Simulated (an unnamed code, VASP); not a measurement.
# AlRu: VASP beside the unnamed code

One calculation is typed for both programs; each brings its own data sets. How far apart do they land? The cell is taken from a series of runs on this material, whose earlier steps may have relaxed, scaled, displaced or heated it; both programs get it as it stands.

Program: the unnamed code. Level of theory: plane waves, with VASP 6.6.1 beside it; PBEsol. Results are calculated unless marked as measured.

### 1. The starting structure

It takes space group P4/mmm (No. 123, tetragonal). The conventional cell has a = 3.036 Å, b = 3.036 Å, c = 2.922 Å, α = 90.00°, β = 90.00°, γ = 90.00°. Nearest to Al lie 8 Ru at 2.60 Å. Nearest to Ru lie 8 Al at 2.60 Å. Farther neighbours are not listed.

### 2. VASP: zone-centre phonons, PBEsol

Second derivatives magnify differences that forces hide, and they need a tight electronic threshold.

Lines of VASP's logs that name or quote its potential files are left out.

Contents of INCAR:

```
SYSTEM = AlRu
PREC = Accurate
ENCUT = 500
EDIFF = 1E-08
NELM = 120
ISMEAR = 1
SIGMA = 0.2
LREAL = .FALSE.
ALGO = Normal
GGA = PS
NBANDS = 14
LASPH = .TRUE.
LORBIT = 11
LWAVE = .FALSE.
LCHARG = .FALSE.
ISIF = 2
IBRION = 8
GGA_COMPAT = .FALSE.
KPAR = 2
```

Contents of POSCAR:

```
AlRu
1.0
    3.0355265767      0.0000000000      0.0000000000
    0.0000000000      3.0355265767      0.0000000000
    0.0000000000      0.0000000000      2.9223600902
Al Ru
1 1
Direct
    0.0000000000      0.0000000000      0.0000000000
    0.5000000000      0.5000000000      0.5000000000
```

Contents of KPOINTS:

```
Automatic mesh
0
Gamma
16 16 16
0 0 0
```

PAW data sets: Al and Ru_pv (PBE family, release 64).

Command:

```sh
mpirun -np 2 vasp_std
```

Numbers of over 12 decimals in the logs are rounded to 6 here.

Log:

```text
[banner, memory and clock lines left out]
running    2 mpi-ranks, on    1 nodes
 distrk:  each k-point on    1 cores,    2 groups
 distr:  one band on    1 cores,    1 groups

 POSCAR found type information on POSCAR AlRu
 POSCAR found :  2 types and       2 ions
|                                                                             |
|               ----> ADVICE to this user running VASP <----                  |
|                                                                             |
|     You enforced a specific xc type in the INCAR file but a different       |
|     [... a line on the potential file left out ...]
|     I HOPE YOU KNOW WHAT YOU ARE DOING!                                     |
|                                                                             |

 LDA part: xc-table for (Slater+PW92), standard interpolation
 POSCAR, INCAR and KPOINTS ok, starting setup
 FFT: planning ... GRIDC
 FFT: planning ... GRID_SOFT
 FFT: planning ... GRID
 WAVECAR not read
 entering main loop
       N       E                     dE             d eps       ncg     rms          rms(c)
DAV:   1     0.111034165194E+03    0.11103E+03   -0.91453E+03 11674   0.109E+03
DAV:   2    -0.144232438728E+02   -0.12546E+03   -0.11982E+03 12672   0.313E+02
DAV:   3    -0.162730500646E+02   -0.18498E+01   -0.18381E+01 13926   0.402E+01
DAV:   4    -0.162883063344E+02   -0.15256E-01   -0.15253E-01 14306   0.370E+00
DAV:   5    -0.162885910942E+02   -0.28476E-03   -0.28475E-03 14408   0.443E-01    0.130E+01
DAV:   6    -0.156035320555E+02    0.68506E+00   -0.31062E+00 11670   0.201E+01    0.242E+00
DAV:   7    -0.155161764203E+02    0.87356E-01   -0.25774E-01 12054   0.601E+00    0.207E+00
DAV:   8    -0.154968037037E+02    0.19373E-01   -0.22800E-02 14382   0.125E+00    0.211E-01
DAV:   9    -0.154965370494E+02    0.26665E-03   -0.75133E-04 14100   0.188E-01    0.138E-01
DAV:  10    -0.154965238869E+02    0.13163E-04   -0.44591E-05 14376   0.751E-02    0.138E-02
DAV:  11    -0.154965219531E+02    0.19338E-05   -0.54415E-06 14526   0.270E-02    0.745E-03
DAV:  12    -0.154965216317E+02    0.32137E-06   -0.15607E-07 14226   0.396E-03    0.116E-03
DAV:  13    -0.154965215321E+02    0.99664E-07   -0.51795E-09 10554   0.751E-04    0.175E-04
DAV:  14    -0.154965215264E+02    0.56127E-08   -0.53339E-10 10104   0.229E-04
   1 F= -.15496522E+02 E0= -.15496073E+02  d E =-.134531E-02
 Linear response reoptimize wavefunctions to high precision
DAV:   1    -0.154965215247E+02    0.17574E-08   -0.11636E-10  9890   0.971E-05
DAV:   2    -0.154965215247E+02   -0.27285E-11   -0.32813E-11 10092   0.413E-05
 Linear response DOF=           4
 Linear response progress:
  Degree of freedom:   1/  4
       N       E                     dE             d eps       ncg     rms          rms(c)
RMM:   1    -0.675215414313E-02   -0.67522E-02    0.54446E-03 38196   0.111E+00
RMM:   2    -0.630414639601E-02    0.44801E-03   -0.45426E-04 31000   0.151E-01    0.620E-02
RMM:   3    -0.624699552488E-02    0.57151E-04   -0.18698E-04 30027   0.817E-02    0.292E-02
RMM:   4    -0.631657416600E-02   -0.69579E-04   -0.88360E-05 32055   0.537E-02    0.742E-03
RMM:   5    -0.632059393270E-02   -0.40198E-05   -0.28602E-06 30854   0.155E-02    0.192E-03
RMM:   6    -0.632374661065E-02   -0.31527E-05   -0.24503E-07 34881   0.417E-03    0.891E-04
RMM:   7    -0.632240841193E-02    0.13382E-05   -0.24646E-08 32914   0.118E-03    0.126E-04
RMM:   8    -0.632267934022E-02   -0.27093E-06   -0.14917E-09 34927   0.328E-04    0.850E-05
RMM:   9    -0.632279375273E-02   -0.11441E-06   -0.19828E-09 37030   0.101E-04    0.372E-05
RMM:  10    -0.632280693591E-02   -0.13183E-07   -0.12767E-09 36028   0.338E-05    0.293E-06
RMM:  11    -0.632280736126E-02   -0.42535E-09   -0.76991E-10 38939   0.183E-05    0.260E-06
 first order change of Fermi-energy   0.16182E-03
 force on displaced ion       1 direction 1 :  -7.595   0.000   0.000
 Linear response progress:
  Degree of freedom:   2/  4
       N       E                     dE             d eps       ncg     rms          rms(c)
RMM:   1    -0.602944887591E-02   -0.60294E-02    0.22096E-03 21294   0.997E-01
RMM:   2    -0.561936633919E-02    0.41008E-03   -0.34486E-04 17038   0.133E-01    0.558E-02
RMM:   3    -0.558958627473E-02    0.29780E-04   -0.12064E-04 16671   0.681E-02    0.276E-02
RMM:   4    -0.565376886628E-02   -0.64183E-04   -0.65742E-05 17783   0.477E-02    0.667E-03
RMM:   5    -0.565853906661E-02   -0.47702E-05   -0.19059E-06 17182   0.129E-02    0.156E-03
RMM:   6    -0.566038705795E-02   -0.18480E-05   -0.12972E-07 19516   0.326E-03    0.717E-04
RMM:   7    -0.565950988000E-02    0.87718E-06   -0.12641E-08 18253   0.959E-04    0.102E-04
RMM:   8    -0.565971317029E-02   -0.20329E-06   -0.21649E-09 19504   0.268E-04    0.602E-05
RMM:   9    -0.565981323193E-02   -0.10006E-06   -0.37499E-10 19856   0.838E-05    0.282E-05
RMM:  10    -0.565982476007E-02   -0.11528E-07   -0.59901E-10 20330   0.312E-05    0.229E-06
RMM:  11    -0.565982409331E-02    0.66676E-09   -0.90159E-11 20163   0.182E-05    0.158E-06
 first order change of Fermi-energy  -0.25547E-03
 force on displaced ion       1 direction 3 :  -0.000   0.000  -7.222
 Linear response progress:
  Degree of freedom:   3/  4
       N       E                     dE             d eps       ncg     rms          rms(c)
RMM:   1    -0.546401726074E+00   -0.54640E+00    0.37718E+00 21426   0.643E+01
RMM:   2    -0.654431461524E+00   -0.10803E+00   -0.11994E-01 30370   0.306E+00    0.163E-01
RMM:   3    -0.654562352190E+00   -0.13089E-03   -0.20275E-03 35573   0.351E-01    0.924E-02
RMM:   4    -0.653953177197E+00    0.60917E-03   -0.23908E-04 35814   0.148E-01    0.219E-02
RMM:   5    -0.653869802625E+00    0.83375E-04   -0.21222E-05 38190   0.383E-02    0.105E-02
RMM:   6    -0.653798531424E+00    0.71271E-04   -0.22723E-06 39005   0.120E-02    0.108E-03
RMM:   7    -0.653797689465E+00    0.84196E-06   -0.49203E-07 39628   0.277E-03    0.368E-04
RMM:   8    -0.653798551716E+00   -0.86225E-06   -0.20445E-07 39839   0.115E-03    0.136E-04
RMM:   9    -0.653799396766E+00   -0.84505E-06   -0.16034E-07 42617   0.543E-04    0.808E-05
RMM:  10    -0.653800796134E+00   -0.13994E-05   -0.91223E-08 41639   0.335E-04    0.143E-05
RMM:  11    -0.653800735249E+00    0.60885E-07   -0.56731E-08 43483   0.212E-04    0.507E-06
RMM:  12    -0.653800679129E+00    0.56119E-07   -0.38346E-08 42224   0.158E-04    0.177E-06
RMM:  13    -0.653800654406E+00    0.24723E-07   -0.28570E-08 43115   0.125E-04    0.164E-06
RMM:  14    -0.653800669416E+00   -0.15010E-07   -0.24655E-08 43080   0.107E-04    0.116E-06
RMM:  15    -0.653800686838E+00   -0.17422E-07   -0.21010E-08 43344   0.973E-05    0.243E-07
RMM:  16    -0.653800687068E+00   -0.23030E-09   -0.18703E-08 37807   0.897E-05    0.414E-07
 first order change of Fermi-energy   0.81335E-03
 force on displaced ion       2 direction 1 :  -7.605   0.000   0.000
 Linear response progress:
  Degree of freedom:   4/  4
       N       E                     dE             d eps       ncg     rms          rms(c)
RMM:   1    -0.540453160539E+00   -0.54045E+00    0.36389E+00 11998   0.640E+01
RMM:   2    -0.646820901274E+00   -0.10637E+00   -0.11739E-01 16925   0.301E+00    0.154E-01
RMM:   3    -0.646797610816E+00    0.23290E-04   -0.20357E-03 19733   0.347E-01    0.862E-02
RMM:   4    -0.646054863984E+00    0.74275E-03   -0.23163E-04 19932   0.143E-01    0.221E-02
RMM:   5    -0.645968380709E+00    0.86483E-04   -0.19388E-05 20796   0.364E-02    0.861E-03
RMM:   6    -0.645918343626E+00    0.50037E-04   -0.21037E-06 21847   0.112E-02    0.141E-03
RMM:   7    -0.645917355877E+00    0.98775E-06   -0.47309E-07 21510   0.273E-03    0.425E-04
RMM:   8    -0.645917530096E+00   -0.17422E-06   -0.22155E-07 21908   0.109E-03    0.209E-04
RMM:   9    -0.645918396542E+00   -0.86645E-06   -0.16598E-07 22599   0.577E-04    0.757E-05
RMM:  10    -0.645919681248E+00   -0.12847E-05   -0.80554E-08 22965   0.313E-04    0.145E-05
RMM:  11    -0.645919565803E+00    0.11544E-06   -0.63088E-08 23489   0.187E-04    0.553E-06
RMM:  12    -0.645919546469E+00    0.19334E-07   -0.29333E-08 23368   0.137E-04    0.218E-06
RMM:  13    -0.645919529160E+00    0.17308E-07   -0.23110E-08 24800   0.106E-04    0.896E-07
RMM:  14    -0.645919539096E+00   -0.99357E-08   -0.16998E-08 22552   0.913E-05    0.735E-07
 first order change of Fermi-energy   0.22034E-02
 force on displaced ion       2 direction 3 :  -0.000   0.000  -7.232
 Linear response finished
```

Parts of OUTCAR (step 2):

```text
ion  position               nearest neighbor table
   1  0.000  0.000  0.000-   2 2.60   2 2.60   2 2.60   2 2.60   2 2.60   2 2.60   2 2.60   2 2.60

  LATTYP: Found a simple tetragonal cell.
 ALAT       =     3.0355265767
 C/A-ratio  =     0.9627193228

 Subroutine GETGRP returns: Found 16 space group operations
 (whereof 16 operations were pure point group operations)

The static configuration has the point symmetry D_4h.

 Found    405 irreducible k-points:

   k-points           NKPTS =    405   k-points in BZ     NKDIM =    405   number of bands    NBANDS=     14

   dimension x,y,z NGX =    24 NGY =   24 NGZ =   24
   dimension x,y,z NGXF=    48 NGYF=   48 NGZF=   48

   ENCUT  =  500.0 eV  36.75 Ry    6.06 a.u.   5.53  5.53  5.33*2*pi/ulx,y,z

   NELECT =      17.0000    total number of electrons

 k-points in reciprocal lattice and weights: Automatic mesh
   0.00000000  0.00000000  0.00000000       0.000
   0.06250000  0.00000000  0.00000000       0.001
   0.12500000  0.00000000  0.00000000       0.001
   0.18750000  0.00000000  0.00000000       0.001
   0.25000000  0.00000000  0.00000000       0.001
   0.31250000  0.00000000  0.00000000       0.001
   0.37500000  0.00000000  0.00000000       0.001
   0.43750000  0.00000000  0.00000000       0.001
   0.50000000  0.00000000  0.00000000       0.000
[...]
0.50000000  0.43750000  0.50000000       0.001
   0.50000000  0.50000000  0.50000000       0.000

 average (electrostatic) potential at core
       1 -68.3942       2 -68.1074

  Total       -1.0774648     -1.0774648      0.0173640      0.0000000      0.0000000      0.0000000
  in kB      -64.1079487    -64.1079487      1.0331398      0.0000000      0.0000000      0.0000000
  external PRESSURE =     -42.3942525 kB  Pullay stress =       0.0000000 kB

  energy-cutoff  :      500.00
  volume of cell :       26.93
      direct lattice vectors                 reciprocal lattice vectors
     3.035526577  0.000000000  0.000000000     0.329432135  0.000000000  0.000000000
     0.000000000  3.035526577  0.000000000     0.000000000  0.329432135  0.000000000
     0.000000000  0.000000000  2.922360090     0.000000000  0.000000000  0.342189179

 POSITION                                       TOTAL-FORCE (eV/Angst)
 -----------------------------------------------------------------------------------
      0.00000      0.00000      0.00000         0.000000      0.000000      0.000000
      1.51776      1.51776      1.46118         0.000000      0.000000      0.000000
 -----------------------------------------------------------------------------------
    total drift:                                0.000000     -0.000000     -0.000000

 Eigenvectors and eigenvalues of the dynamical matrix
 ----------------------------------------------------

   1 f  =    9.337432 THz    58.668817 2PiTHz  311.463211 cm-1    38.616499 meV
             X         Y         Z           dx          dy          dz
      0.000000  0.000000  0.000000     0.888297   -0.000000    0.000000
      1.517763  1.517763  1.461180    -0.459270   -0.000000    0.000000

   2 f  =    9.337432 THz    58.668817 2PiTHz  311.463211 cm-1    38.616499 meV
             X         Y         Z           dx          dy          dz
      0.000000  0.000000  0.000000     0.000000    0.888297   -0.000000
      1.517763  1.517763  1.461180     0.000000   -0.459270    0.000000

   3 f  =    9.105304 THz    57.210313 2PiTHz  303.720251 cm-1    37.656495 meV
             X         Y         Z           dx          dy          dz
      0.000000  0.000000  0.000000     0.000000   -0.000000   -0.888285
      1.517763  1.517763  1.461180    -0.000000    0.000000    0.459292

   4 f/i=    0.002558 THz     0.016074 2PiTHz    0.085332 cm-1     0.010580 meV
             X         Y         Z           dx          dy          dz
      0.000000  0.000000  0.000000    -0.023337   -0.458676    0.000000
      1.517763  1.517763  1.461180    -0.045137   -0.887149    0.000000

   5 f/i=    0.002558 THz     0.016074 2PiTHz    0.085332 cm-1     0.010580 meV
             X         Y         Z           dx          dy          dz
      0.000000  0.000000  0.000000    -0.458676    0.023337   -0.000000
      1.517763  1.517763  1.461180    -0.887149    0.045137    0.000000

   6 f/i=    0.002722 THz     0.017100 2PiTHz    0.090784 cm-1     0.011256 meV
             X         Y         Z           dx          dy          dz
      0.000000  0.000000  0.000000     0.000000   -0.000000   -0.459292
      1.517763  1.517763  1.461180    -0.000000    0.000000   -0.888285

 ELASTIC MODULI CONTR FROM IONIC RELAXATION (kBar)
 Direction    XX          YY          ZZ          XY          YZ          ZX
 --------------------------------------------------------------------------------
 XX           0.0000      0.0000      0.0000      0.0000      0.0000      0.0000
 YY           0.0000      0.0000      0.0000      0.0000      0.0000      0.0000
 ZZ           0.0000      0.0000      0.0000      0.0000      0.0000      0.0000
 XY           0.0000      0.0000      0.0000      0.0000      0.0000      0.0000
 YZ           0.0000      0.0000      0.0000      0.0000      0.0000      0.0000
 ZX           0.0000      0.0000      0.0000      0.0000      0.0000      0.0000
 --------------------------------------------------------------------------------
```

This run has no spin polarisation. Its electron count is odd, so without a moment it is a metal by construction.

(Part 1 of 2 ends here.)

[Lines on the potential files, build, host, timing and source positions are cut from VASP's logs without a mark.]

[Logs are printed without paths, hosts, clocks, repeated set-up lines and the standing remarks that a program may print on its own settings, such as how far it seeks lower states.]

[Hosts, paths, dates, database ids (printed as entryN), source tags and the programs' standing remarks are cut or masked in the printed files.]

[VASP runs that did not converge can be left out without a line of their own.]
